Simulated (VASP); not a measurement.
# V3Fe (Fm-3m) in VASP: single point with PBEsol

Aim: the single point of V3Fe with PBEsol.

All numbers are computed with VASP 6.6.1; they aren't measurements. Logs are shortened: lines on timing, memory, paths and dates and some standing lists are left out, and cuts for length are marked.

**1. The cell of the first run**

The structure is cubic, space group Fm-3m (No. 225). The conventional cell has a = 5.798 Å, b = 5.798 Å, c = 5.798 Å, α = 90.00°, β = 90.00°, γ = 90.00°. V (site symmetry -43m) has 10 V at 2.51 to 2.90 Å and 4 Fe at 2.51 Å within 3.3 Å. V (site symmetry m-3m) has 8 V at 2.51 Å and 6 Fe at 2.90 Å within 3.3 Å. Within 3.3 Å of Fe (site symmetry m-3m) lie 14 V at 2.51 to 2.90 Å.

**2. Single point, PBEsol, collinear spin, ferrimagnetic start**

INCAR

```
ALGO     = Normal         # electronic algorithm
EDIFF    = 1E-6           # SCF threshold, eV
ENCUT    = 600            # plane-wave cutoff, eV
GGA      = PS             # functional
GGA_COMPAT= False        
ISIF     = 2              # what is computed and relaxed
ISMEAR   = 1              # smearing method
ISPIN    = 2              # spin polarisation
LASPH    = True           # aspherical terms in the spheres
LCHARG   = False          # write CHGCAR
LMAXMIX  = 4              # l up to which the mixer works
LORBIT   = 11             # projections on sites
LREAL    = False          # projectors in reciprocal space
LWAVE    = False          # write WAVECAR
MAGMOM   = 2 -2 2 -4.5    # initial moments
NBANDS   = 36             # bands
NELM     = 200            # most SCF steps
PREC     = Accurate       # precision mode
SIGMA    = 0.1            # smearing width, eV
```

KPOINTS

```
k-points
0
Gamma
  6 6 6
```

POSCAR

```
V3Fe
1.0
    0.0000000000      2.8990550000      2.8990550000
    2.8990550000      0.0000000000      2.8990550000
    2.8990550000      2.8990550000      0.0000000000
V Fe
3 1
Direct
    0.2500000000      0.2500000000      0.2500000000
    0.7500000000      0.7500000000      0.7500000000
    0.5000000000      0.5000000000      0.5000000000
    0.0000000000      0.0000000000      0.0000000000
```

Potentials or basis: VASP PAW PBE potentials, release 64 (V_sv, Fe).

Run with:

```sh
cat potpaw_PBE.64/V_sv/POTCAR potpaw_PBE.64/Fe/POTCAR > POTCAR
mpirun -np 1 vasp_std > vasp.out
```

OUTCAR:

```text
EDIFF = 1E-6
   ENCUT = 600
   GGA = PS
   ISIF = 2
   ISMEAR = 1
   ISPIN = 2
   LASPH = True
   LORBIT = 11
   LREAL = False
   NELM = 200
   PREC = Accurate

 ion  position               nearest neighbor table
   1  0.250  0.250  0.250-   4 2.51   4 2.51   4 2.51   3 2.51   4 2.51   3 2.51   3 2.51   3 2.51
                             2 2.90   2 2.90   2 2.90   2 2.90   2 2.90   2 2.90
   2  0.750  0.750  0.750-   3 2.51   3 2.51   3 2.51   3 2.51   4 2.51   4 2.51   4 2.51   4 2.51
                             1 2.90   1 2.90   1 2.90   1 2.90   1 2.90   1 2.90
   3  0.500  0.500  0.500-   1 2.51   1 2.51   1 2.51   1 2.51   2 2.51   2 2.51   2 2.51   2 2.51
                             4 2.90   4 2.90   4 2.90   4 2.90   4 2.90   4 2.90
   4  0.000  0.000  0.000-   2 2.51   2 2.51   2 2.51   1 2.51   2 2.51   1 2.51   1 2.51   1 2.51
                             3 2.90   3 2.90   3 2.90   3 2.90   3 2.90   3 2.90

  LATTYP: Found a face centered cubic cell.
 ALAT       =     5.7981100000

  Lattice vectors:

 A1 = (   0.0000000000,   2.8990550000,   2.8990550000)
 A2 = (   2.8990550000,   0.0000000000,   2.8990550000)
 A3 = (   2.8990550000,   2.8990550000,   0.0000000000)

Analysis of symmetry for initial positions (statically):
=====================================================================
 Subroutine PRICEL returns:
 Original cell was already a primitive cell.

 Routine SETGRP: Setting up the symmetry group for a
 face centered cubic supercell.

 Subroutine GETGRP returns: Found 48 space group operations
 (whereof 48 operations were pure point group operations)
 out of a pool of 48 trial point group operations.

The static configuration has the point symmetry O_h .

Analysis of symmetry for dynamics (positions and initial velocities):
=====================================================================
 Subroutine PRICEL returns:
 Original cell was already a primitive cell.

 Routine SETGRP: Setting up the symmetry group for a
 face centered cubic supercell.

 Subroutine GETGRP returns: Found 48 space group operations
 (whereof 48 operations were pure point group operations)
 out of a pool of 48 trial point group operations.

The dynamic configuration has the point symmetry O_h .

Analysis of structural, dynamic, and magnetic symmetry:
=====================================================================
 Subroutine PRICEL returns:
 Original cell was already a primitive cell.
[... 130 lines left out ...]
   AEXX    =    0.0000 exact exchange contribution
   IVDW    =     0    specifies the selected vdW correction
   LEPSILON=     F    determine dielectric tensor
   LRPA    =     F    only Hartree local field effects (RPA)
 spin polarized calculation
 Methfessel and Paxton  Order N= 1 SIGMA  =   0.10
  energy-cutoff  :      600.00
  volume of cell :       48.73
 maximum number of plane-waves:      1660
 NGX is ok and might be reduce to    36
   NGX = 17   NGY = 17   NGZ = 17

 number of electron      47.0000001 magnetization       0.1321171

 number of electron      47.0000001 magnetization      -0.0002504

 Free energy of the ion-electron system (eV)
  ---------------------------------------------------
  ext. energy  EPLUGINS =         0.00000000
  ---------------------------------------------------
  free energy    TOTEN  =       -38.51682059 eV

  energy without entropy =      -38.51549584  energy(sigma->0) =      -38.51637901

 E-fermi :   9.5831     XC(G=0): -13.4581

 val. band max:        9.5625353061   @ k =   0.5000   0.3333   0.1667
 cond. band min:       9.5940369539   @ k =   0.3333   0.0000   0.0000
 fundamental gap:      0.0315016478
 Fermi energy:         9.5831241819

 spin component 1

 k-point     1 :       0.0000    0.0000    0.0000
  band No.  band energies     occupation
      1     -54.1393      1.00000
      2     -54.0111      1.00000
      3     -53.5358      1.00000
      4     -28.1246      1.00000
      5     -28.1246      1.00000
      6     -28.1246      1.00000
[... 597 lines left out ...]
     34      13.0177      0.00000
     35      13.1798      0.00000
 Fermi energy:         9.5831241819

 spin component 2

 k-point     1 :       0.0000    0.0000    0.0000
  band No.  band energies     occupation
      1     -54.1390      1.00000
      2     -54.0108      1.00000
      3     -53.5359      1.00000
      4     -28.1243      1.00000
      5     -28.1243      1.00000
      6     -28.1243      1.00000
[... 597 lines left out ...]
     34      13.0179      0.00000
     35      13.1798      0.00000
 [bands above 35 left out]

------------------------ aborting loop because EDIFF is reached ----------------------------------------

  FORCE on cell =-STRESS in cart. coord.  units (eV):
  Direction    XX          YY          ZZ          XY          YZ          ZX
  --------------------------------------------------------------------------------------
  -------------------------------------------------------------------------------------
  Total       -1.5548045     -1.5548045     -1.5548045     -0.0000000     -0.0000000      0.0000000
  in kB      -51.1195474    -51.1195474    -51.1195474     -0.0000000     -0.0000000      0.0000000
  external PRESSURE =     -51.1195474 kB  Pullay stress =       0.0000000 kB

 VOLUME and BASIS-vectors are now :
 -----------------------------------------------------------------------------
  energy-cutoff  :      600.00
  volume of cell :       48.73
      direct lattice vectors                 reciprocal lattice vectors
     0.000000000  2.899055000  2.899055000    -0.172469995  0.172469995  0.172469995
     2.899055000  0.000000000  2.899055000     0.172469995 -0.172469995  0.172469995
     2.899055000  2.899055000  0.000000000     0.172469995  0.172469995 -0.172469995

 POSITION                                       TOTAL-FORCE (eV/Angst)
 -----------------------------------------------------------------------------------
      1.44953      1.44953      1.44953         0.000000     -0.000000      0.000000
      4.34858      4.34858      4.34858         0.000000      0.000000     -0.000000
      2.89906      2.89906      2.89906        -0.000000      0.000000     -0.000000
      0.00000      0.00000      0.00000        -0.000000      0.000000     -0.000000
 -----------------------------------------------------------------------------------
    total drift:                                0.000000      0.000000      0.000000

  FREE ENERGIE OF THE ION-ELECTRON SYSTEM (eV)
  ---------------------------------------------------
  free  energy   TOTEN  =       -38.5168205923 eV

  energy  without entropy=      -38.5154958405  energy(sigma->0) =      -38.51637901

 total charge

# of ion       s       p       d       tot
------------------------------------------
    1        2.352   6.258   3.101  11.711
    2        2.352   6.258   3.101  11.711
    3        2.350   6.218   3.259  11.828
    4        0.534   0.603   6.291   7.428
--------------------------------------------------
tot          7.588  19.338  15.753  42.678

 magnetization (x)

# of ion       s       p       d       tot
------------------------------------------
    1        0.000   0.000   0.000   0.000
    2        0.000   0.000   0.000   0.000
    3       -0.000   0.000  -0.000  -0.000
    4       -0.000   0.000  -0.001  -0.001
--------------------------------------------------
tot          0.000   0.000  -0.000  -0.000
```

Run time: 1.8 min. Hardware: 1 thread of Intel Xeon (Emerald Rapids), shared host; peak memory 0.26 GiB.

What came out:

| Quantity | Value |
| --- | --- |
| Free energy | -38.5168 eV |
| Pressure | -5.1 GPa |
| Net moment | 0.00 μB per cell |
| Valence electrons inside the program's atomic spheres | V 11.71, 11.83 (each value once); Fe 7.43 |

Levels at points of the mesh, in eV from the Fermi level:
Spin up:
| k point | band 19 | band 20 | band 21 | band 22 | band 23 | band 24 | band 25 | band 26 | band 27 | band 28 |
| --- | --- | --- | --- | --- | --- | --- | --- | --- | --- | --- |
| (0.00, 0.00, 0.00) | -1.76 | -1.76 | -1.76 | -0.21 | -0.21 | -0.21 | 0.61 | 0.61 | 2.71 | 2.71 |
| (0.50, 0.00, 0.00) | -2.00 | -1.93 | -1.93 | -1.15 | -1.15 | -1.14 | 1.03 | 1.03 | 1.65 | 1.65 |
| (0.50, 0.50, 0.00) | -1.78 | -1.04 | -0.15 | -0.15 | 0.34 | 0.47 | 0.47 | 0.89 | 1.48 | 1.48 |
Spin down:
```csv
k point,band 20,band 21,band 22,band 23,band 24,band 25,band 26,band 27
"(0.00, 0.00, 0.00)",-1.76,-1.76,-0.21,-0.21,-0.21,0.60,0.60,2.71
"(0.50, 0.00, 0.00)",-1.94,-1.94,-1.15,-1.15,-1.14,1.03,1.03,1.65
"(0.50, 0.50, 0.00)",-1.04,-0.16,-0.16,0.34,0.47,0.47,0.89,1.48
```

Caveat: the cell stands under tension; the moments typed at the start vanished in this run; the PAW data sets were made with another functional, which shifts forces and pressure a little.
